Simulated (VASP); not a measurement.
# CaPb3Se4 (P1) in VASP: single point with PBEsol

Aim: the single point of CaPb3Se4 with PBEsol.

Everything below comes from runs of VASP 6.6.1. Logs are shortened: lines on timing, memory, paths and dates and some standing lists are left out, and cuts for length are marked.

**1. The cell of the first run**

The typed cell holds 16 atoms: a = 8.940 Å, b = 8.951 Å, c = 8.951 Å, α = 60.09°, β = 60.04°, γ = 60.04°.

**2. Single point, PBEsol**

The input, INCAR:

```
PREC = Accurate
ENCUT = 400
EDIFF = 1E-6
ISMEAR = -1
SIGMA = 0.2241
LREAL = Auto
LASPH = True
NELM = 120
ALGO = Normal
ISIF = 2
LWAVE = False
LCHARG = False
GGA = PS
NBANDS = 90
GGA_COMPAT = False
ISYM = -1
```

The input, KPOINTS:

```
explicit points
4
Reciprocal
  0.25000000   0.25000000   0.25000000 2
  0.25000000   0.25000000   0.75000000 2
  0.25000000   0.75000000   0.25000000 2
  0.25000000   0.75000000   0.75000000 2
```

The input, POSCAR:

```
CaPb3Se4
1.0
    0.0000000000      0.0000000000      8.9398105178
   -4.4814753951     -6.3289264927      4.4699052589
    4.4814753951     -6.3289264927      4.4699052589
Ca Pb Se
2 6 8
Direct
    0.0054039487      0.5137774308      0.4796513927
    0.4812428053      0.5162235054      0.5060953677
    0.0091719786     -0.0102148418      0.4947922821
    0.5093679928     -0.0080248221      0.5000893142
    0.5000942686      0.4940491547      0.0014734278
   -0.0060471854      0.5036199640      0.0013233314
   -0.0048821169      0.0030445560      0.0006723461
    0.5066661145     -0.0014505436     -0.0078053705
    0.2222978713      0.2698582656      0.2795909979
    0.7444793492      0.2595760852      0.2431832696
    0.7639690543      0.7446221006      0.7387512662
    0.2604492567      0.7442084139      0.7641917881
    0.2321726622      0.2770775719      0.7329580175
    0.7444142678      0.2637866400      0.7502181849
    0.2397232584      0.7380892728      0.2640889018
    0.7615646209      0.7373452417      0.2590583359
```

Potentials or basis: VASP PAW PBE potentials, release 64 (Ca_sv, Pb_d, Se).

Launch:

```bash
$ cat potpaw_PBE.64/Ca_sv/POTCAR potpaw_PBE.64/Pb_d/POTCAR potpaw_PBE.64/Se/POTCAR > POTCAR
$ mpirun -np 1 vasp_std > vasp.out
```

OUTCAR:

```text
PREC = Accurate
   ENCUT = 400
   EDIFF = 1E-6
   ISMEAR = -1
   LREAL = Auto
   LASPH = True
   NELM = 120
   ISIF = 2
   GGA = PS
   ISYM = -1

 ion  position               nearest neighbor table
   1  0.005  0.514  0.480-   9 2.82  15 2.91  16 2.94
   2  0.481  0.516  0.506-
   3  0.009  0.990  0.495-  15 3.06  11 3.10   9 3.15  10 3.27  12 3.30  14 3.35
   4  0.509  0.992  0.500-  11 3.12  16 3.14  12 3.15  10 3.19   9 3.23  13 3.29
   5  0.500  0.494  0.001-  12 3.02  14 3.05  10 3.08   9 3.20  15 3.21  11 3.26
   6  0.994  0.504  0.001-  16 3.11  11 3.12  10 3.12  13 3.14  12 3.21   9 3.22
   7  0.995  0.003  0.001-  12 3.14  10 3.16  16 3.16  14 3.17  15 3.22  13 3.24
   8  0.507  0.999  0.992-  14 3.19  11 3.21  16 3.30  15 3.34  13 3.38
   9  0.222  0.270  0.280-   1 2.82   3 3.15   5 3.20   6 3.22   4 3.23
  10  0.744  0.260  0.243-   5 3.08   6 3.12   7 3.16   4 3.19   3 3.27
  11  0.764  0.745  0.739-   3 3.10   6 3.12   4 3.12   8 3.21   5 3.26
  12  0.260  0.744  0.764-   5 3.02   7 3.14   4 3.15   6 3.21   3 3.30
  13  0.232  0.277  0.733-   6 3.14   7 3.24   4 3.29   8 3.38
  14  0.744  0.264  0.750-   5 3.05   7 3.17   8 3.19   3 3.35
  15  0.240  0.738  0.264-   1 2.91   3 3.06   5 3.21   7 3.22   8 3.34
  16  0.762  0.737  0.259-   1 2.94   6 3.11   4 3.14   7 3.16   8 3.30

IMPORTANT INFORMATION: All symmetrisations will be switched off!
NOSYMM: (Re-)initialisation of all symmetry stuff for point group C_1.

----------------------------------------------------------------------------------------

                                     Primitive cell

  volume of cell :     507.1184

  direct lattice vectors                    reciprocal lattice vectors
     0.000000000  0.000000000  8.939810518     0.000000000  0.079002340  0.111859194
    -4.481475395 -6.328926493  4.469905259    -0.111570399 -0.079002340  0.000000000
     4.481475395 -6.328926493  4.469905259     0.111570399 -0.079002340  0.000000000

  length of vectors
     8.939810518  8.950920919  8.950920919     0.136944693  0.136708901  0.136708901

  position of ions in fractional coordinates (direct lattice)
     0.005403949  0.513777431  0.479651393
     0.481242805  0.516223505  0.506095368
     0.009171979  0.989785158  0.494792282
     0.509367993  0.991975178  0.500089314
     0.500094269  0.494049155  0.001473428
     0.993952815  0.503619964  0.001323331
[... 8 lines left out ...]
     0.239723258  0.738089273  0.264088902
     0.761564621  0.737345242  0.259058336

  ion indices of the primitive-cell ions
   primitive index   ion index
                 1           1
                 2           2
                 3           3
                 4           4
                 5           5
                 6           6
[... 8 lines left out ...]
                15          15
                16          16

----------------------------------------------------------------------------------------

 KPOINTS: explicit points

Read explicit list of k-points.

 Found      4 k-points:

 Following reciprocal coordinates:
            Coordinates               Weight
  0.250000  0.250000  0.250000      0.250000
  0.250000  0.250000  0.750000      0.250000
  0.250000  0.750000  0.250000      0.250000
  0.250000  0.750000  0.750000      0.250000
   k-points           NKPTS =      4   k-points in BZ     NKDIM =      4   number of bands    NBANDS=     90
   number of dos      NEDOS =    301   number of ions     NIONS =     16
   total plane-waves  NPLWV = 216000
   dimension x,y,z NGX =    60 NGY =   60 NGZ =   60
   dimension x,y,z NGXF=   120 NGYF=  120 NGZF=  120
   ions per type =               2   6   8
   NGX,Y,Z   is equivalent  to a cutoff of  11.16, 11.14, 11.14 a.u.
   NGXF,Y,Z  is equivalent  to a cutoff of  22.32, 22.29, 22.29 a.u.
 SYSTEM =  unknown system
   PREC   = accura    normal or accurate (medium, high low for compatibility)
   ISTART =      0    job   : 0-new  1-cont  2-samecut
   ICHARG =      2    charge: 1-file 2-atom 10-const
   ISPIN  =      1    spin polarized calculation?
   LNONCOLLINEAR =      F non collinear calculations
   LSORBIT =      F    spin-orbit coupling
   LASPH  =      T    aspherical Exc in radial PAW
   ENCUT  =  400.0 eV  29.40 Ry    5.42 a.u.  14.58 14.60 14.60*2*pi/ulx,y,z
   NELM   =    120;   NELMIN=  2; NELMDL= -5     # of ELM steps
   EDIFF  = 0.1E-05   stopping-criterion for ELM
   LREAL  =      T    real-space projection
   EDIFFG = 0.1E-04   stopping-criterion for IOM
   NSW    =      0    number of steps for IOM
   IBRION =     -1    ionic relax: 0-MD 1-quasi-New 2-CG
   NFREE  =      0    steps in history (QN), initial steepest desc. (CG)
   ISIF   =      2    stress and relaxation
   ISYM   =     -1    0-nonsym 1-usesym 2-fastsym
   POTIM  = 0.5000    time-step for ionic-motion
   TEBEG  =    0.0;   TEEND  =   0.0 temperature during run
   PSTRESS=    0.0 pullay stress
   NELECT =     152.0000    total number of electrons
   NUPDOWN=      -1.0000    fix difference up-down
   EMIN   =  10.00;   EMAX   =-10.00  energy-range for DOS
   EFERMI =   0.00;   METHOD = LEGACY
   ISMEAR =    -1;   SIGMA  =   0.22  broadening in eV -4-tet -1-fermi 0-gaus
   EFERMI_NEDOS =   21; number of points for ismear=-14 and -15
   IALGO  =     38    algorithm
   IMIX   =      4    mixing-type and parameters
     AMIX     =   0.40;   BMIX     =  1.00
     AMIX_MAG =   1.60;   BMIX_MAG =  1.00
  volume/ion in A,a.u.               =      31.69       213.89
  Fermi-wavevector in a.u.,A,eV,Ry     =   1.095602  2.070388 16.331674  1.200344
  Thomas-Fermi vector in A             =   2.231929
   LORBIT       =      0    0 simple, 1 ext, 2 COOP (PROOUT), +10 PAW based schemes
   GGA     = PS    functional components
   LHFCALC =     F    Hartree Fock is set to
   AEXX    =    0.0000 exact exchange contribution
   IVDW    =     0    specifies the selected vdW correction
   LEPSILON=     F    determine dielectric tensor
   LRPA    =     F    only Hartree local field effects (RPA)
 non-spin polarized calculation
  energy-cutoff  :      400.00
  volume of cell :      507.12
 maximum number of plane-waves:      9226
 NGX is ok and might be reduce to    60
   NGX = 29   NGY = 29   NGZ = 29

 number of electron     151.9999996 magnetization

 Free energy of the ion-electron system (eV)
  ---------------------------------------------------
  ext. energy  EPLUGINS =         0.00000000
  ---------------------------------------------------
  free energy    TOTEN  =       -72.05695062 eV

  energy without entropy =      -71.92740627  energy(sigma->0) =      -71.99217844

 E-fermi :   3.6772     XC(G=0):  -9.0711

 val. band max:        2.7155153378   @ k =   0.2500   0.2500   0.7500
 cond. band min:       4.4175969805   @ k =   0.2500   0.2500   0.2500
 fundamental gap:      1.7020816427
 Fermi energy:         3.6771991805

 k-point     1 :       0.2500    0.2500    0.2500
  band No.  band energies     occupation
      1     -37.6403      2.00000
      2     -36.9806      2.00000
      3     -18.7125      2.00000
      4     -18.7025      2.00000
      5     -18.6904      2.00000
      6     -18.0967      2.00000
[... 80 lines left out ...]
     87       5.9978      0.00006
     88       6.1375      0.00003

 k-point     2 :       0.2500    0.2500    0.7500
  band No.  band energies     occupation
      1     -37.6403      2.00000
      2     -36.9806      2.00000
      3     -18.7125      2.00000
      4     -18.7025      2.00000
      5     -18.6904      2.00000
      6     -18.0967      2.00000
[... 80 lines left out ...]
     87       6.1773      0.00003
     88       6.2183      0.00002

 k-point     3 :       0.2500    0.7500    0.2500
  band No.  band energies     occupation
      1     -37.6403      2.00000
      2     -36.9806      2.00000
      3     -18.7125      2.00000
      4     -18.7025      2.00000
      5     -18.6904      2.00000
      6     -18.0967      2.00000
[... 80 lines left out ...]
     87       6.1438      0.00003
     88       6.2402      0.00002

 k-point     4 :       0.2500    0.7500    0.7500
  band No.  band energies     occupation
      1     -37.6403      2.00000
      2     -36.9806      2.00000
      3     -18.7125      2.00000
      4     -18.7025      2.00000
      5     -18.6904      2.00000
      6     -18.0967      2.00000
[... 80 lines left out ...]
     87       6.1485      0.00003
     88       6.3225      0.00001
 [bands above 88 left out]

------------------------ aborting loop because EDIFF is reached ----------------------------------------

  FORCE on cell =-STRESS in cart. coord.  units (eV):
  Direction    XX          YY          ZZ          XY          YZ          ZX
  --------------------------------------------------------------------------------------
  -------------------------------------------------------------------------------------
  Total      -15.8892872    -15.1347791    -16.0864122      0.0203571      0.3131492      0.2151427
  in kB      -50.2002200    -47.8164458    -50.8230117      0.0643156      0.9893558      0.6797165
  external PRESSURE =     -49.6132258 kB  Pullay stress =       0.0000000 kB

 VOLUME and BASIS-vectors are now :
 -----------------------------------------------------------------------------
  energy-cutoff  :      400.00
  volume of cell :      507.12
      direct lattice vectors                 reciprocal lattice vectors
     0.000000000  0.000000000  8.939810518     0.000000000  0.079002340  0.111859194
    -4.481475395 -6.328926493  4.469905259    -0.111570399 -0.079002340  0.000000000
     4.481475395 -6.328926493  4.469905259     0.111570399 -0.079002340  0.000000000

 POSITION                                       TOTAL-FORCE (eV/Angst)
 -----------------------------------------------------------------------------------
     -0.15294     -6.28734      4.48884         0.429893     -0.355495     -0.059147
     -0.04539     -6.47018      8.87189         0.187891      0.167407      0.072217
     -2.21830     -9.39578      6.71792        -0.117090     -0.162285     -0.046131
     -2.20437     -9.44317     11.22304        -0.132148     -0.201063     -0.094957
     -2.20747     -3.13613      6.68569         0.127840      0.069003     -0.026630
     -2.25103     -3.19575     11.14280         0.146686      0.181219      0.053041
[... 8 lines left out ...]
     -2.12422     -6.34271      6.62272        -0.312310     -0.185318      0.438765
     -2.14343     -6.30616     11.26207        -0.280716     -0.203201     -0.461308
 -----------------------------------------------------------------------------------
    total drift:                                0.000267      0.002456      0.016560

  FREE ENERGIE OF THE ION-ELECTRON SYSTEM (eV)
  ---------------------------------------------------
  free  energy   TOTEN  =       -72.0569506161 eV

  energy  without entropy=      -71.9274062683  energy(sigma->0) =      -71.99217844
```

Wall time 1.9 min (1 thread of Intel Xeon 6975P-C (Granite Rapids), shared host); peak memory 0.54 GiB.

What came out:

| Item | Value |
| --- | --- |
| Free energy | -72.0570 eV |
| Pressure | -5.0 GPa |
| Largest force | 0.919 eV/Å |
| Band gap on the k mesh | 1.70 eV (least direct gap 1.80 eV) |

Forces on the atoms (eV/Å):
```
Ca   0.430 -0.355 -0.059
Ca   0.188  0.167  0.072
Pb  -0.117 -0.162 -0.046
Pb  -0.132 -0.201 -0.095
Pb   0.128  0.069 -0.027
Pb   0.147  0.181  0.053
Pb  -0.193 -0.076  0.025
Pb  -0.222  0.056  0.046
Se  -0.092  0.910  0.086
Se   0.257 -0.127  0.242
Se  -0.005 -0.434 -0.088
Se  -0.335  0.242 -0.333
Se   0.361  0.037  0.423
Se   0.178  0.083 -0.278
Se  -0.312 -0.185  0.439
Se  -0.281 -0.203 -0.461
```

Stress tensor (GPa, compression positive):
```
-5.02  0.01  0.07
 0.01 -4.78  0.10
 0.07  0.10 -5.08
```

Caveat: the cell stands under tension; the atoms stand as in a frame of molecular dynamics; the PAW data sets were made with another functional, which shifts forces and pressure a little; spin-orbit coupling is left out, which moves the levels of the heavy elements; a shifted mesh leaves out Γ, where band edges can lie.
